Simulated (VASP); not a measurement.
# CdPd (Pmmm) in VASP: single point with r2SCAN

Aim: the single point of CdPd with r2SCAN.

All numbers are computed with VASP 6.6.1; they aren't measurements. Logs are shortened: lines on timing, memory, paths and dates and some standing lists are left out, and cuts for length are marked.

### 1 The cell of the first run

The structure is orthorhombic, space group Pmmm (No. 47). Conventional cell: a = 2.725 Å, b = 3.028 Å, c = 3.631 Å, α = 90.00°, β = 90.00°, γ = 90.00°. Cd (site symmetry mmm) has 6 Cd at 2.72 to 3.63 Å and 8 Pd at 2.73 Å within 3.7 Å. Pd (site symmetry mmm) has 6 Pd at 2.72 to 3.63 Å and 8 Cd at 2.73 Å within 3.7 Å.

### 2 Single point, r2SCAN (strain -0.1000 x Voigt [1, 0, 0, 0, 0, 0])

The input, POSCAR:

```
CdPd
1.0
    2.7248400000      0.0000000000      0.0000000000
    0.0000000000      3.0276000000      0.0000000000
    0.0000000000      0.0000000000      3.6310000000
Cd Pd
1 1
Direct
    0.0000000000      0.0000000000      0.0000000000
    0.5000000000      0.5000000000      0.5000000000
```

The input, INCAR.step1:

```
ALGO = Normal
EDIFF = 1E-4
ENCUT = 520
GGA = PE
ISMEAR = 0
LASPH = True
LCHARG = False
LREAL = False
LWAVE = True
NBANDS = 18
NELM = 60
PREC = Accurate
SIGMA = 0.15
```

The input, INCAR.step2:

```
ALGO = Normal
EDIFF = 1E-7
ENCUT = 520
ISIF = 2
ISMEAR = 0
ISTART = 1
LASPH = True
LCHARG = True
LELF = True
LMIXTAU = True
LREAL = False
LVHAR = True
LWAVE = False
METAGGA = R2SCAN
NBANDS = 18
NELM = 60
PREC = Accurate
SIGMA = 0.15
```

The input, KPOINTS:

```
k-points
0
Gamma
  16 16 14
```

Potentials or basis: VASP PAW PBE potentials, release 64 (Cd, Pd).

The run is started by

```console
> cat potpaw_PBE.64/Cd/POTCAR potpaw_PBE.64/Pd/POTCAR > POTCAR
> cp INCAR.step1 INCAR
> mpirun -np 1 vasp_std > vasp.out
> cp INCAR.step2 INCAR
> mpirun -np 1 vasp_std > vasp.out
```

OUTCAR:

```text
EDIFF = 1E-7
   ENCUT = 520
   ISIF = 2
   ISMEAR = 0
   ISTART = 1
   LASPH = True
   LREAL = False
   METAGGA = R2SCAN
   NELM = 60
   PREC = Accurate

 ion  position               nearest neighbor table
   1  0.000  0.000  0.000-   2 2.73   2 2.73   2 2.73   2 2.73   2 2.73   2 2.73   2 2.73   2 2.73

   2  0.500  0.500  0.500-   1 2.73   1 2.73   1 2.73   1 2.73   1 2.73   1 2.73   1 2.73   1 2.73

  LATTYP: Found a simple orthorhombic cell.
 ALAT       =     2.7248400000
 B/A-ratio  =     1.1111111111
 C/A-ratio  =     1.3325553060

  Lattice vectors:

 A1 = (   2.7248400000,   0.0000000000,   0.0000000000)
 A2 = (   0.0000000000,   3.0276000000,   0.0000000000)
 A3 = (   0.0000000000,   0.0000000000,   3.6310000000)

Analysis of symmetry for initial positions (statically):
=====================================================================
 Subroutine PRICEL returns:
 Original cell was already a primitive cell.

 Routine SETGRP: Setting up the symmetry group for a
 simple orthorhombic supercell.

 Subroutine GETGRP returns: Found  8 space group operations
 (whereof  8 operations were pure point group operations)
 out of a pool of  8 trial point group operations.

The static configuration has the point symmetry D_2h.

Analysis of symmetry for dynamics (positions and initial velocities):
=====================================================================
 Subroutine PRICEL returns:
 Original cell was already a primitive cell.

 Routine SETGRP: Setting up the symmetry group for a
 simple orthorhombic supercell.

 Subroutine GETGRP returns: Found  8 space group operations
 (whereof  8 operations were pure point group operations)
 out of a pool of  8 trial point group operations.

The dynamic configuration has the point symmetry D_2h.

 Subroutine INISYM returns: Found  8 space group operations
 (whereof  8 operations are pure point group operations),
 and found     1 'primitive' translations

----------------------------------------------------------------------------------------

                                     Primitive cell

  volume of cell :      29.9548

  direct lattice vectors                    reciprocal lattice vectors
     2.724840000  0.000000000  0.000000000     0.366994025  0.000000000  0.000000000
     0.000000000  3.027600000  0.000000000     0.000000000  0.330294623  0.000000000
     0.000000000  0.000000000  3.631000000     0.000000000  0.000000000  0.275406224

[... 75 lines left out ...]
   ISTART =      1    job   : 0-new  1-cont  2-samecut
   ICHARG =      0    charge: 1-file 2-atom 10-const
   ISPIN  =      1    spin polarized calculation?
   LNONCOLLINEAR =      F non collinear calculations
   LSORBIT =      F    spin-orbit coupling
   LASPH  =      T    aspherical Exc in radial PAW
   ENCUT  =  520.0 eV  38.22 Ry    6.18 a.u.   5.07  5.63  6.75*2*pi/ulx,y,z
   NELM   =     60;   NELMIN=  2; NELMDL=  0     # of ELM steps
   EDIFF  = 0.1E-06   stopping-criterion for ELM
   LREAL  =      F    real-space projection
   EDIFFG = 0.1E-05   stopping-criterion for IOM
   NSW    =      0    number of steps for IOM
   IBRION =     -1    ionic relax: 0-MD 1-quasi-New 2-CG
   NFREE  =      0    steps in history (QN), initial steepest desc. (CG)
   ISIF   =      2    stress and relaxation
   ISYM   =      2    0-nonsym 1-usesym 2-fastsym
   POTIM  = 0.5000    time-step for ionic-motion
   TEBEG  =    0.0;   TEEND  =   0.0 temperature during run
   PSTRESS=    0.0 pullay stress
   NELECT =      22.0000    total number of electrons
   NUPDOWN=      -1.0000    fix difference up-down
   EMIN   =  10.00;   EMAX   =-10.00  energy-range for DOS
   EFERMI =   0.00;   METHOD = LEGACY
   ISMEAR =     0;   SIGMA  =   0.15  broadening in eV -4-tet -1-fermi 0-gaus
   EFERMI_NEDOS =   21; number of points for ismear=-14 and -15
   IALGO  =     38    algorithm
   IMIX   =      4    mixing-type and parameters
     AMIX     =   0.40;   BMIX     =  1.00
     AMIX_MAG =   1.60;   BMIX_MAG =  1.00
  volume/ion in A,a.u.               =      14.98       101.07
  Fermi-wavevector in a.u.,A,eV,Ry     =   1.477045  2.791211 29.683324  2.181663
  Thomas-Fermi vector in A             =   2.591498
   LORBIT       =      0    0 simple, 1 ext, 2 COOP (PROOUT), +10 PAW based schemes
   METAGGA = R2SCAN    functional components
   LHFCALC =     F    Hartree Fock is set to
   AEXX    =    0.0000 exact exchange contribution
   IVDW    =     0    specifies the selected vdW correction
   LEPSILON=     F    determine dielectric tensor
   LRPA    =     F    only Hartree local field effects (RPA)
 non-spin polarized calculation
 Gauss-broadening in eV      SIGMA  =   0.15
  energy-cutoff  :      520.00
  volume of cell :       29.95
 maximum number of plane-waves:       822
   NGX = 11   NGY = 11   NGZ = 13

 number of electron      21.9999995 magnetization

 Free energy of the ion-electron system (eV)
  ---------------------------------------------------
  ext. energy  EPLUGINS =         0.00000000
  ---------------------------------------------------
  free energy    TOTEN  =       -43.57297335 eV

  energy without entropy =      -43.56741336  energy(sigma->0) =      -43.57019336

 E-fermi :   7.6507     XC(G=0): -14.0678

 val. band max:        7.6499472652   @ k =   0.1250   0.5000   0.2143
 cond. band min:       7.6528880853   @ k =   0.2500   0.1875   0.4286
 fundamental gap:      0.0029408201
 Fermi energy:         7.6507295674

 k-point     1 :       0.0000    0.0000    0.0000
  band No.  band energies     occupation
      1      -3.1161      2.00000
      2      -2.6391      2.00000
      3      -2.0178      2.00000
      4      -1.6661      2.00000
      5      -1.2786      2.00000
      6      -1.0652      2.00000
[... 481 lines left out ...]
      5      -1.5381      2.00000
      6       0.5413      2.00000
[... 10 lines left out ...]
     17      24.2973      0.00000
     18      25.2934      0.00000

 [... further k-points ...]
[... 5 lines left out ...]
  --------------------------------------------------------------------------------------
  -------------------------------------------------------------------------------------
  Total        6.8478608      3.1725656      3.9661029      0.0000000      0.0000000      0.0000000
  in kB      366.2686566    169.6896832    212.1332818      0.0000000      0.0000000      0.0000000
  external PRESSURE =     249.3638739 kB  Pullay stress =       0.0000000 kB

 VOLUME and BASIS-vectors are now :
 -----------------------------------------------------------------------------
  energy-cutoff  :      520.00
  volume of cell :       29.95
      direct lattice vectors                 reciprocal lattice vectors
     2.724840000  0.000000000  0.000000000     0.366994025  0.000000000  0.000000000
     0.000000000  3.027600000  0.000000000     0.000000000  0.330294623  0.000000000
     0.000000000  0.000000000  3.631000000     0.000000000  0.000000000  0.275406224

 POSITION                                       TOTAL-FORCE (eV/Angst)
 -----------------------------------------------------------------------------------
      0.00000      0.00000      0.00000         0.000000      0.000000      0.000000
      1.36242      1.51380      1.81550         0.000000      0.000000      0.000000
 -----------------------------------------------------------------------------------
    total drift:                               -0.000000      0.000000      0.000000

  FREE ENERGIE OF THE ION-ELECTRON SYSTEM (eV)
  ---------------------------------------------------
  free  energy   TOTEN  =       -43.5729733488 eV

  energy  without entropy=      -43.5674133646  energy(sigma->0) =      -43.57019336
```

OSZICAR.step1:

```text
N       E                     dE             d eps       ncg     rms          rms(c)
DAV:   1     0.150355396234E+03    0.15036E+03   -0.12399E+04 24224   0.127E+03
DAV:   2    -0.348518530991E+01   -0.15384E+03   -0.14690E+03 24194   0.311E+02
DAV:   3    -0.658047265509E+01   -0.30953E+01   -0.30869E+01 26704   0.507E+01
DAV:   4    -0.659369077640E+01   -0.13218E-01   -0.13217E-01 25790   0.296E+00
DAV:   5    -0.659384938719E+01   -0.15861E-03   -0.15861E-03 25776   0.364E-01    0.104E+01
DAV:   6    -0.633851475920E+01    0.25533E+00   -0.36424E-01 27026   0.106E+01    0.730E+00
DAV:   7    -0.629792136003E+01    0.40593E-01   -0.12843E-01 25402   0.343E+00    0.211E+00
DAV:   8    -0.629359947765E+01    0.43219E-02   -0.25208E-02 24766   0.147E+00    0.648E-01
DAV:   9    -0.629280106707E+01    0.79841E-03   -0.35838E-03 24658   0.792E-01    0.104E-01
DAV:  10    -0.629279345880E+01    0.76083E-05   -0.12081E-04 18858   0.929E-02
   1 F= -.62927935E+01 E0= -.62899037E+01  d E =-.577942E-02
```

It took 14 min on 1 thread of Intel Xeon Platinum 8259CL at 2.50GHz (Skylake/Cascade Lake), shared host; peak memory 0.45 GiB.

Results:

* Free energy: -43.5730 eV
* Pressure: 24.9 GPa
* Band gap on the k mesh: zero (bands 11 and 12 overlap by 7.21 eV)

Stress tensor (GPa, compression positive):
```
36.63  0.00  0.00
 0.00 16.97  0.00
 0.00  0.00 21.21
```

Caveat: the cell differs from its parent crystal (strain -0.1000 x Voigt [1, 0, 0, 0, 0, 0]); the stress differs along the axes, from 17 to 37 GPa; the PAW data sets were made with another functional, which shifts forces and pressure a little.
